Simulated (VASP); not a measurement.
# Native point defects of GaCo

Wanted: a map of the native defects of GaCo, all in one supercell and at one level. The start is a cell from a database of measured crystal structures.

Method: PBEsol, spin-polarised from a ferromagnetic start (one magnetic atom a cell); plane waves and PAW (Ga, Co), in the first sound run; inputs show where later runs differ, in VASP 6.6.1.

Report form: the programs' logs are mostly left out.

## (1) The host crystal

It takes space group Pm-3m (No. 221, cubic). The conventional cell has a = 2.878 Å, b = 2.878 Å, c = 2.878 Å, α = 90.00°, β = 90.00°, γ = 90.00°. Nearest to Ga lie 8 Co at 2.49 Å. Co has 8 Ga at 2.49 Å nearest. Farther neighbours are not listed.

As a file:

```cif
data_structure
_symmetry_space_group_name_H-M 'Pm-3m'
_symmetry_Int_Tables_number 221
_cell_length_a 2.8780
_cell_length_b 2.8780
_cell_length_c 2.8780
_cell_angle_alpha 90.000
_cell_angle_beta 90.000
_cell_angle_gamma 90.000
_cell_volume 23.84
loop_
_atom_site_label
_atom_site_type_symbol
_atom_site_symmetry_multiplicity
_atom_site_Wyckoff_symbol
_atom_site_fract_x
_atom_site_fract_y
_atom_site_fract_z
_atom_site_occupancy
Ga1 Ga 1 b 0.50000 0.50000 0.50000 1
Co1 Co 1 a 0.00000 0.00000 0.00000 1
```

## (2) The host at zero pressure

The later steps need the crystal at this functional's own lattice; a raised cutoff keeps the stress reliable while the cell changes.

INCAR reads:

```
SYSTEM = GaCo
PREC = Accurate
ENCUT = 350
EDIFF = 1E-06
NELM = 120
ISMEAR = 1
SIGMA = 0.15
LREAL = .FALSE.
ALGO = Normal
GGA = PS
NBANDS = 15
ISPIN = 2
MAGMOM = 0 2
LASPH = .TRUE.
LMAXMIX = 4
LORBIT = 11
LWAVE = .FALSE.
LCHARG = .FALSE.
KPAR = 8
IBRION = 2
NSW = 40
ISIF = 3
EDIFFG = -0.02
POTIM = 0.4
```

POSCAR reads:

```
GaCo
1.0
    2.8780000000      0.0000000000      0.0000000000
    0.0000000000      2.8780000000      0.0000000000
    0.0000000000      0.0000000000      2.8780000000
Ga Co
1 1
Direct
    0.5000000000      0.5000000000      0.5000000000
    0.0000000000      0.0000000000      0.0000000000
```

KPOINTS reads:

```
Automatic mesh
0
Gamma
11 11 11
0 0 0
```

PAW data sets: Ga and Co (PBE family, release 64).

The run is started by

```bash
$ mpirun -np 8 vasp_std
```

It took 15 s on 8 MPI ranks of Intel Xeon 6975P-C (Granite Rapids), shared host; peak memory 1.1 GiB.

The moments of the start collapse, so the state is non-magnetic; other starts or orders were not tried. The PAW data sets were made with PBE, which is usual practice but a small mismatch for other functionals. The data set Ga keeps the semicore shell frozen, which is cheaper and a little less accurate. The run keeps the 48 symmetry operations of its start, so it cannot find a distortion of lower symmetry.

Relaxation path:

| step | energy less that of the first step (eV) | largest force (eV/Å) | pressure (GPa) | volume (Å³) |
| --- | --- | --- | --- | --- |
| 1 | 0.0000 | 0.0000 | -7.30 | 23.84 |
| 2 | -0.0132 | 0.0000 | 5.16 | 22.37 |
| 3 | -0.0219 | 0.0000 | -0.03 | 22.92 |

| conventional cell, symmetrised | before | after | change |
| --- | --- | --- | --- |
| a (Å) | 2.878 | 2.840 | -1.3 % |
| b (Å) | 2.878 | 2.840 | -1.3 % |
| c (Å) | 2.878 | 2.840 | -1.3 % |
| volume (Å³/atom) | 11.92 | 11.46 | -3.9 % |

The relaxed structure:

```
Ga Co
1.0
     2.84048    0.00000    0.00000
     0.00000    2.84048    0.00000
     0.00000    0.00000    2.84048
Ga Co
1 1
Direct
  0.50000 0.50000 0.50000
  0.00000 0.00000 0.00000
```

Numbers from this step:

```
electronic cycles   : 37
electrons           : 12
free energy (TOTEN) : -11.81 eV
Fermi energy        : 7.886 eV
metallic            : yes
```

The spin moment in the PAW sphere vanishes on all atoms.

The run ended after 3 ionic steps, 0.022 eV below its first step, once forces and stress met EDIFFG = -0.02.

## (3) The perfect supercell

This step: PBEsol, spin-polarised from a ferromagnetic start; plane waves and PAW (Ga, Co) (VASP 6.6.1).

System of this step: GaCo. The cell holds 54 atoms: 27 Ga and 27 Co. Cell: a = 8.521 Å, b = 8.521 Å, c = 8.521 Å, α = 90.0°, β = 90.0°, γ = 90.0°. It derives from GaCo.

The same cell, mesh and cutoff without the defect give the energy to subtract and, in a gapped host, the band edges to count from, so that most errors cancel.

INCAR reads:

```
SYSTEM = GaCo
PREC = Normal
ENCUT = 300
EDIFF = 1E-05
NELM = 120
ISMEAR = 1
SIGMA = 0.2
LREAL = Auto
ALGO = Fast
GGA = PS
NBANDS = 232
ISPIN = 2
MAGMOM = 0 0 0 0 0 0 0 0 0 0 0 0 0 0 0 0 0 0 0 0 0 0 0 0 0 0 0 2 2 2 2 2 2 2 2 2 2 2 2 2 2 2 2 2 2 2 2 2 2 2 2 2 2 2
LASPH = .TRUE.
LMAXMIX = 4
LORBIT = 11
LWAVE = .FALSE.
LCHARG = .FALSE.
KPAR = 4
NCORE = 2
```

POSCAR reads:

```
GaCo
1.0
    8.5214324964      0.0000000000      0.0000000000
    0.0000000000      8.5214324964      0.0000000000
    0.0000000000      0.0000000000      8.5214324964
Ga Co
27 27
Direct
    0.1666666667      0.1666666667      0.1666666667
    0.1666666667      0.1666666667      0.5000000000
    0.1666666667      0.1666666667      0.8333333333
    0.1666666667      0.5000000000      0.1666666667
    0.1666666667      0.5000000000      0.5000000000
    0.1666666667      0.5000000000      0.8333333333
    0.1666666667      0.8333333333      0.1666666667
    0.1666666667      0.8333333333      0.5000000000
    0.1666666667      0.8333333333      0.8333333333
    0.5000000000      0.1666666667      0.1666666667
    0.5000000000      0.1666666667      0.5000000000
    0.5000000000      0.1666666667      0.8333333333
    0.5000000000      0.5000000000      0.1666666667
    0.5000000000      0.5000000000      0.5000000000
    0.5000000000      0.5000000000      0.8333333333
    0.5000000000      0.8333333333      0.1666666667
    0.5000000000      0.8333333333      0.5000000000
    0.5000000000      0.8333333333      0.8333333333
    0.8333333333      0.1666666667      0.1666666667
    0.8333333333      0.1666666667      0.5000000000
    0.8333333333      0.1666666667      0.8333333333
    0.8333333333      0.5000000000      0.1666666667
    0.8333333333      0.5000000000      0.5000000000
    0.8333333333      0.5000000000      0.8333333333
    0.8333333333      0.8333333333      0.1666666667
    0.8333333333      0.8333333333      0.5000000000
    0.8333333333      0.8333333333      0.8333333333
    0.0000000000      0.0000000000      0.0000000000
    0.0000000000      0.0000000000      0.3333333333
    0.0000000000      0.0000000000      0.6666666667
    0.0000000000      0.3333333333      0.0000000000
    0.0000000000      0.3333333333      0.3333333333
    0.0000000000      0.3333333333      0.6666666667
    0.0000000000      0.6666666667      0.0000000000
    0.0000000000      0.6666666667      0.3333333333
    0.0000000000      0.6666666667      0.6666666667
    0.3333333333      0.0000000000      0.0000000000
    0.3333333333      0.0000000000      0.3333333333
    0.3333333333      0.0000000000      0.6666666667
    0.3333333333      0.3333333333      0.0000000000
    0.3333333333      0.3333333333      0.3333333333
    0.3333333333      0.3333333333      0.6666666667
    0.3333333333      0.6666666667      0.0000000000
    0.3333333333      0.6666666667      0.3333333333
    0.3333333333      0.6666666667      0.6666666667
    0.6666666667      0.0000000000      0.0000000000
    0.6666666667      0.0000000000      0.3333333333
    0.6666666667      0.0000000000      0.6666666667
    0.6666666667      0.3333333333      0.0000000000
    0.6666666667      0.3333333333      0.3333333333
    0.6666666667      0.3333333333      0.6666666667
    0.6666666667      0.6666666667      0.0000000000
    0.6666666667      0.6666666667      0.3333333333
    0.6666666667      0.6666666667      0.6666666667
```

KPOINTS reads:

```
Automatic mesh
0
Monkhorst-Pack
3 3 3
0 0 0
```

The run is started by

```bash
$ mpirun -np 8 vasp_std
```

It took 78 s on 8 MPI ranks; peak memory 2.9 GiB.

The k-mesh is coarse for a metal.

This step gave:

- electronic cycles: 22
- electrons: 324
- free energy (TOTEN): -318.8751 eV
- energy at zero smearing: -318.8684 eV
- Fermi energy: 7.867 eV
- moment of the cell, from the last line of the log: 0 μB

The spin moment in the PAW sphere vanishes on all atoms.

The host is treated as a metal, as its relaxation found a gap under 0.3 eV or none, and only the neutral defect is run.

## (4) Reference Co

This step: PBEsol, spin-polarised from a ferromagnetic start; plane waves and PAW (Co) (VASP 6.6.1).

System of this step: Co. Symmetry: P6_3/mmc, No. 194, hexagonal system. The conventional cell has a = 2.510 Å, b = 2.510 Å, c = 4.071 Å, α = 90.00°, β = 90.00°, γ = 120.00°. Nearest to Co lie 12 Co at 2.50 to 2.51 Å.

The reference for Co is its crystal, relaxed at the cutoff of the large cell.

INCAR reads:

```
SYSTEM = Co
PREC = Normal
ENCUT = 300
EDIFF = 1E-05
NELM = 120
ISMEAR = 1
SIGMA = 0.1
LREAL = Auto
ALGO = Fast
GGA = PS
NBANDS = 18
ISPIN = 2
MAGMOM = 1.7 1.7
LASPH = .TRUE.
LMAXMIX = 4
LORBIT = 11
LWAVE = .FALSE.
LCHARG = .FALSE.
KPAR = 8
IBRION = 2
NSW = 25
ISIF = 3
EDIFFG = -0.02
POTIM = 0.4
```

POSCAR reads:

```
Co
1.0
    2.5100000000      0.0000000000      0.0000000000
   -1.2550000000      2.1737237635      0.0000000000
    0.0000000000      0.0000000000      4.0712200000
Co
2
Direct
    0.0000000000      0.0000000000      0.0000000000
    0.3333333333      0.6666666667      0.5000000000
```

KPOINTS reads:

```
Automatic mesh
0
Gamma
12 12 7
0 0 0
```

Potentials, in the order of the species: Co (PBE family, release 64).

The run is started by

```bash
$ mpirun -np 8 vasp_std
```

Run time: 19 s. Hardware: 8 MPI ranks; peak memory 0.95 GiB.

The magnetic state follows from one typed start and may not be the lowest. The run keeps the 24 symmetry operations of its start, so it cannot find a distortion of lower symmetry.

The steps of the relaxation:

| step | energy less that of the first step (eV) | largest force (eV/Å) | pressure (GPa) | volume (Å³) |
| --- | --- | --- | --- | --- |
| 1 | 0.0000 | 0.0000 | -16.00 | 22.21 |
| 2 | -0.0284 | 0.0000 | 15.41 | 19.48 |
| 3 | -0.0787 | 0.0000 | 0.03 | 20.66 |
| 4 | -0.0787 | 0.0000 | -0.53 | 20.69 |
| 5 | -0.0788 | 0.0000 | -0.56 | 20.69 |
| 6 | -0.0788 | 0.0000 | -0.58 | 20.69 |
| 7 | -0.0789 | 0.0000 | 0.10 | 20.64 |

| conventional cell, symmetrised | before | after | change |
| --- | --- | --- | --- |
| a (Å) | 2.510 | 2.455 | -2.2 % |
| b (Å) | 2.510 | 2.455 | -2.2 % |
| c (Å) | 4.071 | 3.956 | -2.8 % |
| volume (Å³/atom) | 11.11 | 10.32 | -7.1 % |

Final coordinates:

```
Co
1.0
     2.45468    0.00000    0.00000
    -1.22734    2.12582    0.00000
     0.00000    0.00000    3.95558
Co
2
Direct
  0.00000 0.00000 0.00000
  0.33333 0.66667 0.50000
```

Numbers from this step:

```
electronic cycles                                 : 47
electrons                                         : 18
free energy (TOTEN)                               : -15.49 eV
energy at zero smearing                           : -15.49 eV
Fermi energy                                      : 10.79 eV
moment of the cell, from the last line of the log : 3.100 μB
```

Spin moment in the PAW sphere by atom:

| atom | spin moment in the PAW sphere (μB) |
| --- | --- |
| Co1 | 1.56 |
| Co2 | 1.56 |

The run ended after 7 ionic steps, 0.079 eV below its first step, once forces and stress met EDIFFG = -0.02.

Energy at zero smearing: -15.49269 eV.

## (5) Reference Ga

This step: PBEsol; plane waves and PAW (Ga) (VASP 6.6.1).

System of this step: Ga. It takes space group Cmce (No. 64, orthorhombic). The conventional cell has a = 4.432 Å, b = 7.598 Å, c = 4.556 Å, α = 90.00°, β = 90.00°, γ = 90.00°. Ga has 7 Ga at 2.49 to 2.75 Å nearest.

The reference for Ga is its crystal, relaxed at the cutoff of the large cell.

Changes to INCAR since step 4:

```diff
@@ -1,2 +1,2 @@
-SYSTEM = Co
+SYSTEM = Ga
 PREC = Normal
@@ -10,7 +10,3 @@
 GGA = PS
-NBANDS = 18
-ISPIN = 2
-MAGMOM = 1.7 1.7
-LASPH = .TRUE.
-LMAXMIX = 4
+NBANDS = 12
 LORBIT = 11
```

POSCAR reads:

```
Ga
1.0
    2.2160233304     -3.7989918401      0.0000000000
    2.2160233304      3.7989918401      0.0000000000
    0.0000000000      0.0000000000      4.5555035300
Ga
4
Direct
    0.6556957200      0.3443042800      0.4154013900
    0.8443042800      0.1556957200      0.9154013900
    0.3443042800      0.6556957200      0.5845986100
    0.1556957200      0.8443042800      0.0845986100
```

KPOINTS reads:

```
Automatic mesh
0
Gamma
7 7 6
0 0 0
```

Potentials, in the order of the species: Ga (PBE family, release 64).

The run is started by

```bash
$ mpirun -np 8 vasp_std
```

Elapsed: 3 s, on 8 MPI ranks; peak memory 0.97 GiB.

The run keeps the 8 symmetry operations of its start, so it cannot find a distortion of lower symmetry.

Step by step:

| step | energy less that of the first step (eV) | largest force (eV/Å) | pressure (GPa) | volume (Å³) |
| --- | --- | --- | --- | --- |
| 1 | 0.0000 | 0.0134 | 0.27 | 76.70 |
| 2 | -0.0004 | 0.0154 | 0.01 | 76.99 |

| conventional cell, symmetrised | before | after | change |
| --- | --- | --- | --- |
| a (Å) | 4.432 | 4.436 | +0.1 % |
| b (Å) | 7.598 | 7.616 | +0.2 % |
| c (Å) | 4.556 | 4.558 | +0.1 % |
| volume (Å³/atom) | 19.18 | 19.25 | +0.4 % |

Final coordinates:

```
Ga
1.0
     2.21797   -3.80800    0.00000
     2.21797    3.80800    0.00000
     0.00000    0.00000    4.55798
Ga
4
Direct
  0.65564 0.34436 0.41546
  0.84436 0.15564 0.91546
  0.34436 0.65564 0.58454
  0.15564 0.84436 0.08454
```

This step gave:

| Property | Result |
| --- | --- |
| electronic cycles | 13 |
| electrons | 12 |
| free energy (TOTEN) | -13.35 eV |
| energy at zero smearing | -13.35 eV |
| Fermi energy | 2.348 eV |

The run ended after 2 ionic steps, 0.000 eV below its first step, once forces and stress met EDIFFG = -0.02.

Energy at zero smearing: -13.35085 eV.

(Continued in part 2 of 3.)

[Lines on the potential files, build, host, timing and source positions are cut from VASP's logs without a mark.]

[Logs are printed without paths, hosts, clocks, repeated set-up lines and the standing remarks that a program may print on its own settings, such as how far it seeks lower states.]

[Hosts, paths, dates, database ids (printed as entryN), source tags and the programs' standing remarks are cut or masked in the printed files.]

[Runs that stopped without an error message from VASP are left out.]

[In band tables of VASP the shares of atoms and orbitals are scaled to a sum of 1 inside the atoms' spheres.]
